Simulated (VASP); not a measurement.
# K16HCl15 (a cell with a defect) in VASP: a series of runs, part 3 of 3

VASP 6.6.1. The steps go on from the part before.

### Step 6. Single point, HSE06

POSCAR reads:

```
K16HCl15
1.0
   -6.3783478500      6.3783478500      6.3783478500
    6.3783478500     -6.3783478500      6.3783478500
    6.3783478500      6.3783478500     -6.3783478500
K Cl H
16 15 1
Direct
    0.0000000000      0.0000000000      0.0000000000
    0.0000000000      0.2500000000      0.7500000000
    0.0000000000      0.5000000000      0.5000000000
    0.0000000000      0.7500000000      0.2500000000
    0.2500000000      0.0000000000      0.7500000000
    0.2570916880      0.2570916880      0.5000000000
    0.2576886640      0.5006038970      0.2570986090
    0.2500000000      0.7500000000      0.0000000000
    0.5000000000      0.0000000000      0.5000000000
    0.5000000000      0.2570916880      0.2570916880
    0.5000000000      0.5000000000      0.0000000000
    0.5000000000      0.7429083120      0.7429083120
    0.7500000000      0.0000000000      0.2500000000
    0.7500000000      0.2500000000      0.0000000000
    0.7429083120      0.5000000000      0.7429083120
    0.7429083120      0.7429083120      0.5000000000
    0.0000000000      0.0000000000      0.5000000000
    0.0022257070      0.2511128530      0.2511128530
    0.0000000000      0.5000000000      0.0000000000
   -0.0022257070      0.7488871470      0.7488871470
    0.2511128530      0.0022257070      0.2511128530
    0.2511128530      0.2511128530      0.0022257070
    0.2511128530      0.5000000000      0.7488871470
    0.2511128530      0.7488871470      0.5000000000
    0.5000000000      0.0000000000      0.0000000000
    0.5000000000      0.2511128530      0.7488871470
    0.5000000000      0.7488871470      0.2511128530
    0.7488871470     -0.0022257070      0.7488871470
    0.7488871470      0.2511128530      0.5000000000
    0.7488871470      0.5000000000      0.2511128530
    0.7488871470      0.7488871470     -0.0022257070
    0.4173020240      0.4163432900      0.4990412650
```

INCAR.step1 reads:

```
PREC = Accurate ; ENCUT = 520
EDIFF = 1E-5 ; ISMEAR = -1
SIGMA = 0.01 ; LREAL = Auto
LASPH = T ; NELM = 80
ALGO = Normal ; ISIF = 2
LWAVE = T ; NBANDS = 147
GGA = PE ; LUSENCCL = F
```

INCAR.step2 reads:

```
PREC = Accurate ; ENCUT = 520
EDIFF = 1E-6 ; ISMEAR = -1
SIGMA = 0.01 ; LREAL = Auto
LASPH = T ; NELM = 80
ALGO = Normal ; ISIF = 2
LWAVE = F ; LCHARG = T
GGA = PE ; LHFCALC = T
HFSCREEN = 0.2079 ; PRECFOCK = Fast
LELF = T ; LVHAR = T
NBANDS = 147 ; ISTART = 1
LUSENCCL = F
```

KPOINTS reads:

```
Automatic mesh
0
Gamma
  1 1 1
```

Potentials or basis: VASP PAW PBE potentials, release 64 (K_sv, Cl, H).

Run with:

```sh
$ cat potpaw_PBE.64/K_sv/POTCAR potpaw_PBE.64/Cl/POTCAR potpaw_PBE.64/H/POTCAR > POTCAR
$ cp INCAR.step1 INCAR
$ mpirun -np 1 vasp_gam > vasp.out
$ cp INCAR.step2 INCAR
$ mpirun -np 1 vasp_gam > vasp.out
```

OUTCAR:

```text
PREC = Accurate
   ENCUT = 520
   EDIFF = 1E-6
   ISMEAR = -1
   LREAL = Auto
   LASPH = T
   NELM = 80
   ISIF = 2
   GGA = PE
   LHFCALC = T
   HFSCREEN = 0.2079
   PRECFOCK = Fast
   ISTART = 1

 ion  position               nearest neighbor table
   1  0.000  0.000  0.000-  18 3.19  20 3.19  21 3.19  28 3.19  22 3.19  31 3.19
   2  0.000  0.250  0.750-  17 3.19  19 3.19  23 3.20  29 3.20  28 3.20  22 3.20
   3  0.000  0.500  0.500-  23 3.19  24 3.19  29 3.19  30 3.19  18 3.19  20 3.19
   4  0.000  0.750  0.250-  17 3.19  19 3.19  24 3.20  30 3.20  21 3.20  31 3.20
   5  0.250  0.000  0.750-  17 3.19  25 3.19  24 3.20  26 3.20  22 3.20  20 3.20
   6  0.257  0.257  0.500-  32 2.04  21 3.18  18 3.18  26 3.18  23 3.18
   7  0.258  0.501  0.257-  27 3.17  24 3.18  22 3.18  18 3.18
   8  0.250  0.750  0.000-  19 3.19  25 3.19  23 3.20  27 3.20  21 3.20  20 3.20
   9  0.500  0.000  0.500-  24 3.19  26 3.19  27 3.19  29 3.19  28 3.19  21 3.19
  10  0.500  0.257  0.257-  21 3.18  22 3.18  29 3.18  30 3.18
  11  0.500  0.500  0.000-  23 3.19  26 3.19  27 3.19  30 3.19  22 3.19  31 3.19
  12  0.500  0.743  0.743-  28 3.18  31 3.18  23 3.18  24 3.18
[... 257 lines left out ...]
      1     -33.0099      2.00000
      2     -32.6260      2.00000
      3     -32.6200      2.00000
      4     -32.6184      2.00000
      5     -32.6108      2.00000
      6     -32.4852      2.00000
[... 129 lines left out ...]
    136       5.6880      0.00000
    137       5.6910      0.00000
 [bands above 137 left out]

------------------------ aborting loop because EDIFF is reached ----------------------------------------

  FORCE on cell =-STRESS in cart. coord.  units (eV):
  Direction    XX          YY          ZZ          XY          YZ          ZX
  --------------------------------------------------------------------------------------
  -------------------------------------------------------------------------------------
  Total       -2.5628793     -2.5549478      0.6113992     -0.0682924     -0.0862915     -0.0838895
  in kB       -3.9559805     -3.9437377      0.9437367     -0.1054139     -0.1331968     -0.1294892
  external PRESSURE =      -2.3186605 kB  Pullay stress =       0.0000000 kB

 VOLUME and BASIS-vectors are now :
 -----------------------------------------------------------------------------
  energy-cutoff  :      520.00
  volume of cell :     1037.97
      direct lattice vectors                 reciprocal lattice vectors
    -6.378347850  6.378347850  6.378347850     0.000000000  0.078390206  0.078390206
     6.378347850 -6.378347850  6.378347850     0.078390206  0.000000000  0.078390206
     6.378347850  6.378347850 -6.378347850     0.078390206  0.078390206  0.000000000

 POSITION                                       TOTAL-FORCE (eV/Angst)
 -----------------------------------------------------------------------------------
      0.00000      0.00000      0.00000         0.064701      0.063983      0.015392
      6.37835      3.18917     -3.18917        -0.012604     -0.000129      0.047331
      6.37835      0.00000      0.00000        -0.064199      0.062171      0.013752
      6.37835     -3.18917      3.18917         0.012509     -0.000164      0.047896
      3.18917      6.37835     -3.18917         0.000550     -0.012658      0.047805
      3.18917      3.18917      0.09047         0.005546     -0.001530     -1.517575
[... 24 lines left out ...]
      6.36415      6.36415      3.18917        -0.018850     -0.019770      0.018177
      3.17694      3.18917      2.13422        -0.002674      0.000738      2.166059
 -----------------------------------------------------------------------------------
    total drift:                                0.000155      0.003960      0.000987

  FREE ENERGIE OF THE ION-ELECTRON SYSTEM (eV)
  ---------------------------------------------------
  free  energy   TOTEN  =      -122.6601298575 eV

  energy  without entropy=     -122.6601298575  energy(sigma->0) =     -122.66012986
```

OUTCAR.step1:

```text
PREC = Accurate
   ENCUT = 520
   EDIFF = 1E-5
   ISMEAR = -1
   LREAL = Auto
[... 431 lines left out ...]
      3.18917      6.37835     -3.18917         0.000530     -0.012324      0.045774
      3.18917      3.18917      0.09047         0.005448     -0.001486     -1.451791
[... 24 lines left out ...]
      6.36415      6.36415      3.18917        -0.018332     -0.019188      0.016908
      3.17694      3.18917      2.13422        -0.002575      0.000694      2.072664
 -----------------------------------------------------------------------------------
    total drift:                                0.000017      0.003312     -0.000598

  FREE ENERGIE OF THE ION-ELECTRON SYSTEM (eV)
  ---------------------------------------------------
  free  energy   TOTEN  =      -106.0888329399 eV

  energy  without entropy=     -106.0888329399  energy(sigma->0) =     -106.08883294
```

It took 5.7 min on 1 × NVIDIA H100 80GB with 1 thread of Intel Xeon Platinum 8481C at 2.70GHz (Sapphire Rapids), shared host; peak memory 1.7 GiB.

Results:

* Free energy: -122.6601 eV
* Pressure: -0.2 GPa
* Largest force: 2.166 eV/Å
* Band gap on the k mesh: 4.08 eV

Forces on the atoms (eV/Å):
```
K    0.065  0.064  0.015
K   -0.013  0.000  0.047
K   -0.064  0.062  0.014
K    0.013  0.000  0.048
K    0.001 -0.013  0.048
K    0.006 -0.002 -1.518
K   -0.002 -0.033 -0.182
K    0.001 -0.001 -0.003
K    0.065 -0.064  0.015
K   -0.033  0.000 -0.169
K   -0.064 -0.062  0.014
K    0.038  0.000 -0.166
K    0.001  0.012  0.049
K    0.000  0.001 -0.003
K   -0.002  0.036 -0.167
K   -0.001  0.001  0.264
Cl   0.000  0.000 -0.158
Cl   0.001 -0.144 -0.040
Cl   0.000  0.000 -0.001
Cl   0.000 -0.099 -0.056
Cl  -0.146  0.000 -0.046
Cl   0.018  0.017  0.020
Cl   0.143  0.000 -0.041
Cl  -0.019  0.020  0.020
Cl  -0.002  0.000 -0.003
Cl   0.001  0.144 -0.043
Cl   0.000  0.098 -0.052
Cl  -0.099 -0.001 -0.057
Cl   0.018 -0.017  0.019
Cl   0.099 -0.001 -0.055
Cl  -0.019 -0.020  0.018
H   -0.003  0.001  2.166
```

Caveat: the k points lie up to 0.70 Å⁻¹ apart; the PAW data sets were made with another functional, which shifts forces and pressure a little.

### Step 7. Overview

| cell | gap on the mesh (eV) | pressure (GPa) | largest force (eV/Å) |
| --- | --- | --- | --- |
| as given, atomic positions A | 4.26 | -0.3 | 1.19 |
| as given, atomic positions B | 4.45 | -0.4 | 0.35 |
| as given, atomic positions C | 4.38 | -0.4 | 0.64 |
| as given, atomic positions D | 4.26 | -0.3 | 1.19 |
| as given, atomic positions E | 4.08 | -0.2 | 2.17 |

Alike in all rows: task single point; level HSE06; potentials or basis VASP PAW PBE potentials, release 64 (K_sv, Cl, H); no spin polarisation; k mesh 1 × 1 × 1; cutoff (eV) 520; smearing fermi-dirac 0.01 eV.

Caveats: all runs use coarse meshes; the PAW data sets were made with another functional, which shifts forces and pressure a little.

Absolute energies hang on the potentials; compare differences alone.
